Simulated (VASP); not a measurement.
Write the native input for VASP 6.6.1 that does the following.

```
Task                   : single point
Functional             : BLYP
Potentials or basis    : VASP PAW PBE potentials, release 64 (Li_sv, Pb_d)
Cutoff                 : 520 eV
k mesh                 : 8 × 8 × 8
Occupations            : fermi-dirac, width 0.1 eV
Spin                   : no spin polarisation
Dipole correction      : no
Further INCAR settings : ALGO = Normal; EDIFF = 1e-07; NBANDS = 16
```

The structure of LiPb lies in POSCAR:

```
LiPb
1.0
    3.5220000000      0.0000000000      0.0000000000
    0.0000000000      3.5220000000      0.0000000000
    0.0000000000      0.0000000000      3.5220000000
Li Pb
1 1
Direct
    0.5000000000      0.5000000000      0.5000000000
    0.0000000000      0.0000000000      0.0000000000
```

The input as run:

INCAR

```
PREC     = Accurate       # precision mode
ENCUT    = 520            # plane-wave cutoff, eV
EDIFF    = 1E-7           # SCF threshold, eV
ISMEAR   = -1             # smearing method
SIGMA    = 0.1            # smearing width, eV
LREAL    = F              # projectors in reciprocal space
LASPH    = T              # aspherical terms in the spheres
NELM     = 60             # most SCF steps
ALGO     = Normal         # electronic algorithm
ISIF     = 2              # what is computed and relaxed
LWAVE    = F              # write WAVECAR
LCHARG   = T              # write CHGCAR
GGA      = B5             # functional
ALDAX    = 1.0          
AGGAX    = 1.0          
AGGAC    = 1.0          
ALDAC    = 0.0          
LELF     = T              # ELF
LVHAR    = T            
NBANDS   = 16             # bands
```

KPOINTS

```
regular mesh
0
Gamma
  8 8 8
```

Potentials or basis: VASP PAW PBE potentials, release 64 (Li_sv, Pb_d).

Command:

```console
$ cat potpaw_PBE.64/Li_sv/POTCAR potpaw_PBE.64/Pb_d/POTCAR > POTCAR
$ mpirun -np 1 vasp_std > vasp.out
```

Run time: 48 s on 1 thread of Intel Xeon 8259CL, with other jobs on the host, peak memory 0.17 GiB.
